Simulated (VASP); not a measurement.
# ScIr (Pm-3m) in VASP: notebook

ScIr is run at these levels: r2SCAN; tasks: single point, relaxation of the atoms.

Program: VASP 6.6.1. These are calculated values, not measurements. Logs are shortened: lines on timing, memory, paths and dates and some standing lists are left out, and cuts for length are marked.

## 1. The cell of the first run

The structure is cubic, space group Pm-3m (No. 221). Conventional cell: a = 3.235 Å, b = 3.235 Å, c = 3.235 Å, α = 90.00°, β = 90.00°, γ = 90.00°. Sc (site symmetry m-3m) has 8 Ir at 2.80 Å and 6 Sc at 3.23 Å within 3.7 Å. Ir (site symmetry m-3m) has 8 Sc at 2.80 Å and 6 Ir at 3.23 Å within 3.7 Å.

## 2. Single point, r2SCAN

Input file POSCAR:

```
ScIr
1.0
    3.2348722400      0.0000000000      0.0000000000
    0.0000000000      3.2348722400      0.0000000000
    0.0000000000      0.0000000000      3.2348722400
Sc Ir
1 1
Direct
    0.5000000000      0.5000000000      0.5000000000
    0.0000000000      0.0000000000      0.0000000000
```

Input file INCAR.step1:

```
ALGO = Normal ; EDIFF = 1E-5
ENCUT = 620 ; GGA = PE
GGA_COMPAT = False ; ISMEAR = -1
LASPH = True ; LCHARG = False
LREAL = False ; LWAVE = True
NBANDS = 21 ; NELM = 120
PREC = Accurate ; SIGMA = 0.1
```

Input file INCAR.step2:

```
ALGO = Normal ; EDIFF = 1E-6
ENCUT = 620 ; GGA_COMPAT = False
ISIF = 2 ; ISMEAR = -1
ISTART = 1 ; LASPH = True
LCHARG = False ; LMIXTAU = True
LREAL = False ; LWAVE = False
METAGGA = R2SCAN ; NBANDS = 21
NELM = 120 ; PREC = Accurate
SIGMA = 0.1
```

Input file KPOINTS:

```
k-points
0
Gamma
  10 10 10
```

Potentials or basis: VASP PAW PBE potentials, release 64 (Sc_sv, Ir_sv_GW).

On the command line:

```sh
cat potpaw_PBE.64/Sc_sv/POTCAR potpaw_PBE.64/Ir_sv_GW/POTCAR > POTCAR
cp INCAR.step1 INCAR
mpirun -np 1 vasp_std > vasp.out
cp INCAR.step2 INCAR
mpirun -np 1 vasp_std > vasp.out
```

OUTCAR:

```text
EDIFF = 1E-6
   ENCUT = 620
   ISIF = 2
   ISMEAR = -1
   ISTART = 1
   LASPH = True
   LREAL = False
   METAGGA = R2SCAN
   NELM = 120
   PREC = Accurate

 ion  position               nearest neighbor table
   1  0.500  0.500  0.500-   2 2.80   2 2.80   2 2.80   2 2.80   2 2.80   2 2.80   2 2.80   2 2.80

   2  0.000  0.000  0.000-   1 2.80   1 2.80   1 2.80   1 2.80   1 2.80   1 2.80   1 2.80   1 2.80

  LATTYP: Found a simple cubic cell.
 ALAT       =     3.2348722400

  Lattice vectors:

 A1 = (   3.2348722400,   0.0000000000,   0.0000000000)
 A2 = (   0.0000000000,   3.2348722400,   0.0000000000)
 A3 = (   0.0000000000,   0.0000000000,   3.2348722400)

Analysis of symmetry for initial positions (statically):
=====================================================================
 Subroutine PRICEL returns:
 Original cell was already a primitive cell.

 Routine SETGRP: Setting up the symmetry group for a
 simple cubic supercell.

 Subroutine GETGRP returns: Found 48 space group operations
 (whereof 48 operations were pure point group operations)
 out of a pool of 48 trial point group operations.

The static configuration has the point symmetry O_h .

Analysis of symmetry for dynamics (positions and initial velocities):
=====================================================================
 Subroutine PRICEL returns:
 Original cell was already a primitive cell.

 Routine SETGRP: Setting up the symmetry group for a
 simple cubic supercell.

 Subroutine GETGRP returns: Found 48 space group operations
 (whereof 48 operations were pure point group operations)
 out of a pool of 48 trial point group operations.

The dynamic configuration has the point symmetry O_h .

 Subroutine INISYM returns: Found 48 space group operations
 (whereof 48 operations are pure point group operations),
 and found     1 'primitive' translations

----------------------------------------------------------------------------------------

                                     Primitive cell

  volume of cell :      33.8510

  direct lattice vectors                    reciprocal lattice vectors
     3.234872240  0.000000000  0.000000000     0.309131219  0.000000000  0.000000000
     0.000000000  3.234872240  0.000000000     0.000000000  0.309131219  0.000000000
     0.000000000  0.000000000  3.234872240     0.000000000  0.000000000  0.309131219

  length of vectors
     3.234872240  3.234872240  3.234872240     0.309131219  0.309131219  0.309131219

  position of ions in fractional coordinates (direct lattice)
     0.500000000  0.500000000  0.500000000
     0.000000000  0.000000000  0.000000000

  ion indices of the primitive-cell ions
   primitive index   ion index
                 1           1
                 2           2

----------------------------------------------------------------------------------------

 KPOINTS: k-points

Automatic generation of k-mesh.
 Grid dimensions read from file:
 generate k-points for:   10   10   10

 Generating k-lattice:

  Cartesian coordinates                     Fractional coordinates (reciprocal lattice)
     0.030913122  0.000000000  0.000000000     0.100000000  0.000000000  0.000000000
     0.000000000  0.030913122  0.000000000     0.000000000  0.100000000  0.000000000
     0.000000000  0.000000000  0.030913122     0.000000000  0.000000000  0.100000000

  Length of vectors
     0.030913122  0.030913122  0.030913122

  Shift w.r.t. Gamma in fractional coordinates (k-lattice)
     0.000000000  0.000000000  0.000000000

 Subroutine IBZKPT returns following result:
 ===========================================

 Found     56 irreducible k-points:

 Following reciprocal coordinates:
            Coordinates               Weight
  0.000000  0.000000  0.000000      1.000000
  0.100000  0.000000  0.000000      6.000000
  0.200000  0.000000  0.000000      6.000000
  0.300000  0.000000  0.000000      6.000000
  0.400000  0.000000  0.000000      6.000000
  0.500000  0.000000  0.000000      3.000000
[... 16 lines left out ...]
  0.200000  0.100000  0.100000     24.000000
  0.300000  0.100000  0.100000     24.000000
 [... further k-points ...]
   k-points           NKPTS =     56   k-points in BZ     NKDIM =     56   number of bands    NBANDS=     21
   number of dos      NEDOS =    301   number of ions     NIONS =      2
   total plane-waves  NPLWV =  21952
   dimension x,y,z NGX =    28 NGY =   28 NGZ =   28
   dimension x,y,z NGXF=    56 NGYF=   56 NGZF=   56
   ions per type =               1   1
   NGX,Y,Z   is equivalent  to a cutoff of  14.39, 14.39, 14.39 a.u.
   NGXF,Y,Z  is equivalent  to a cutoff of  28.78, 28.78, 28.78 a.u.
 SYSTEM =  unknown system
   PREC   = accura    normal or accurate (medium, high low for compatibility)
   ISTART =      1    job   : 0-new  1-cont  2-samecut
   ICHARG =      0    charge: 1-file 2-atom 10-const
   ISPIN  =      1    spin polarized calculation?
   LNONCOLLINEAR =      F non collinear calculations
   LSORBIT =      F    spin-orbit coupling
   LASPH  =      T    aspherical Exc in radial PAW
   ENCUT  =  620.0 eV  45.57 Ry    6.75 a.u.   6.57  6.57  6.57*2*pi/ulx,y,z
   NELM   =    120;   NELMIN=  2; NELMDL=  0     # of ELM steps
   EDIFF  = 0.1E-05   stopping-criterion for ELM
   LREAL  =      F    real-space projection
   EDIFFG = 0.1E-04   stopping-criterion for IOM
   NSW    =      0    number of steps for IOM
   IBRION =     -1    ionic relax: 0-MD 1-quasi-New 2-CG
   NFREE  =      0    steps in history (QN), initial steepest desc. (CG)
   ISIF   =      2    stress and relaxation
   ISYM   =      2    0-nonsym 1-usesym 2-fastsym
   POTIM  = 0.5000    time-step for ionic-motion
   TEBEG  =    0.0;   TEEND  =   0.0 temperature during run
   PSTRESS=    0.0 pullay stress
   NELECT =      28.0000    total number of electrons
   NUPDOWN=      -1.0000    fix difference up-down
   EMIN   =  10.00;   EMAX   =-10.00  energy-range for DOS
   EFERMI =   0.00;   METHOD = LEGACY
   ISMEAR =    -1;   SIGMA  =   0.10  broadening in eV -4-tet -1-fermi 0-gaus
   EFERMI_NEDOS =   21; number of points for ismear=-14 and -15
   IALGO  =     38    algorithm
   IMIX   =      4    mixing-type and parameters
     AMIX     =   0.40;   BMIX     =  1.00
     AMIX_MAG =   1.60;   BMIX_MAG =  1.00
  volume/ion in A,a.u.               =      16.93       114.22
  Fermi-wavevector in a.u.,A,eV,Ry     =   1.536752  2.904040 32.131598  2.361606
  Thomas-Fermi vector in A             =   2.643357
   LORBIT       =      0    0 simple, 1 ext, 2 COOP (PROOUT), +10 PAW based schemes
   METAGGA = R2SCAN    functional components
   LHFCALC =     F    Hartree Fock is set to
   AEXX    =    0.0000 exact exchange contribution
   IVDW    =     0    specifies the selected vdW correction
   LEPSILON=     F    determine dielectric tensor
   LRPA    =     F    only Hartree local field effects (RPA)
 non-spin polarized calculation
  energy-cutoff  :      620.00
  volume of cell :       33.85
 maximum number of plane-waves:      1213
 NGX is ok and might be reduce to    28
   NGX = 13   NGY = 13   NGZ = 13

 number of electron      27.9999996 magnetization

 Free energy of the ion-electron system (eV)
  ---------------------------------------------------
  ext. energy  EPLUGINS =         0.00000000
  ---------------------------------------------------
  free energy    TOTEN  =       -66.48979033 eV

  energy without entropy =      -66.46316570  energy(sigma->0) =      -66.47647802

 E-fermi :   8.0496     XC(G=0): -13.4453

 val. band max:        7.9860556906   @ k =   0.5000   0.5000   0.2000
 cond. band min:       8.1206041418   @ k =   0.5000   0.4000   0.4000
 fundamental gap:      0.1345484513
 Fermi energy:         8.0496126633

 k-point     1 :       0.0000    0.0000    0.0000
  band No.  band energies     occupation
      1     -86.0996      2.00000
      2     -43.3224      2.00000
      3     -42.3138      2.00000
      4     -42.3138      2.00000
      5     -42.3138      2.00000
      6     -20.8850      2.00000
[... 13 lines left out ...]
     20      16.4207      0.00000
     21      16.4207      0.00000

 k-point     2 :       0.1000    0.0000    0.0000
  band No.  band energies     occupation
      1     -86.0993      2.00000
      2     -43.3246      2.00000
      3     -42.3153      2.00000
      4     -42.3131      2.00000
      5     -42.3131      2.00000
      6     -20.9126      2.00000
[... 13 lines left out ...]
     20      15.6928      0.00000
     21      17.1126      0.00000

 k-point     3 :       0.2000    0.0000    0.0000
  band No.  band energies     occupation
      1     -86.0986      2.00000
      2     -43.3305      2.00000
      3     -42.3192      2.00000
      4     -42.3115      2.00000
      5     -42.3115      2.00000
      6     -20.9843      2.00000
[... 13 lines left out ...]
     20      14.2427      0.00000
     21      18.6622      0.00000

 k-point     4 :       0.3000    0.0000    0.0000
  band No.  band energies     occupation
      1     -86.0981      2.00000
      2     -43.3381      2.00000
      3     -42.3238      2.00000
      4     -42.3096      2.00000
      5     -42.3096      2.00000
      6     -21.0716      2.00000
[... 13 lines left out ...]
     20      13.2102      0.00000
     21      20.5499      0.00000

 k-point     5 :       0.4000    0.0000    0.0000
  band No.  band energies     occupation
      1     -86.0976      2.00000
      2     -43.3445      2.00000
      3     -42.3272      2.00000
      4     -42.3080      2.00000
      5     -42.3080      2.00000
      6     -21.1413      2.00000
[... 13 lines left out ...]
     20      13.0253      0.00000
     21      22.4709      0.00000
[... 382 lines left out ...]
     20      12.7231      0.00000
     21      16.0809      0.00000

 k-point    22 :       0.1000    0.1000    0.1000
  band No.  band energies     occupation
      1     -86.0988      2.00000
      2     -43.3265      2.00000
      3     -42.3192      2.00000
      4     -42.3192      2.00000
      5     -42.3067      2.00000
      6     -20.9180      2.00000
[... 13 lines left out ...]
     20      16.7839      0.00000
     21      16.7839      0.00000

 k-point    23 :       0.2000    0.1000    0.1000
  band No.  band energies     occupation
      1     -86.0983      2.00000
      2     -43.3283      2.00000
      3     -42.3272      2.00000
      4     -42.3175      2.00000
      5     -42.3059      2.00000
      6     -20.9799      2.00000
[... 13 lines left out ...]
     20      15.2625      0.00000
     21      17.9079      0.00000

 k-point    24 :       0.3000    0.1000    0.1000
  band No.  band energies     occupation
      1     -86.0976      2.00000
      2     -43.3309      2.00000
      3     -42.3332      2.00000
      4     -42.3155      2.00000
      5     -42.3082      2.00000
      6     -21.0633      2.00000
[... 13 lines left out ...]
     20      13.8789      0.00000
     21      19.1844      0.00000

 [... further k-points ...]

------------------------ aborting loop because EDIFF is reached ----------------------------------------

  FORCE on cell =-STRESS in cart. coord.  units (eV):
  Direction    XX          YY          ZZ          XY          YZ          ZX
  --------------------------------------------------------------------------------------
  -------------------------------------------------------------------------------------
  Total       -0.6638854     -0.6638854     -0.6638854      0.0000000      0.0000000     -0.0000000
  in kB      -31.4218902    -31.4218902    -31.4218902      0.0000000      0.0000000     -0.0000000
  external PRESSURE =     -31.4218902 kB  Pullay stress =       0.0000000 kB

 VOLUME and BASIS-vectors are now :
 -----------------------------------------------------------------------------
  energy-cutoff  :      620.00
  volume of cell :       33.85
      direct lattice vectors                 reciprocal lattice vectors
     3.234872240  0.000000000  0.000000000     0.309131219  0.000000000  0.000000000
     0.000000000  3.234872240  0.000000000     0.000000000  0.309131219  0.000000000
     0.000000000  0.000000000  3.234872240     0.000000000  0.000000000  0.309131219

 POSITION                                       TOTAL-FORCE (eV/Angst)
 -----------------------------------------------------------------------------------
      1.61744      1.61744      1.61744         0.000000      0.000000      0.000000
      0.00000      0.00000      0.00000         0.000000      0.000000      0.000000
 -----------------------------------------------------------------------------------
    total drift:                               -0.000000      0.000000      0.000000

  FREE ENERGIE OF THE ION-ELECTRON SYSTEM (eV)
  ---------------------------------------------------
  free  energy   TOTEN  =       -66.4897903313 eV

  energy  without entropy=      -66.4631657031  energy(sigma->0) =      -66.47647802
```

Run time: 2.2 min. Hardware: 1 thread of Intel Xeon Platinum 8559C (Emerald Rapids), shared host; peak memory 0.21 GiB.

Results:

```
Free energy            : -66.4898 eV
Pressure               : -3.1 GPa
Band gap on the k mesh : zero (bands 14 and 15 overlap by 0.58 eV)
```

Caveat: the cell stands under tension; the PAW data sets were made with another functional, which shifts forces and pressure a little; spin-orbit coupling is left out, which moves the levels of the heavy elements.

(Part 1 of 3 ends here.)

The gap in the log of VASP goes by the Fermi energy; the results here count the filled bands.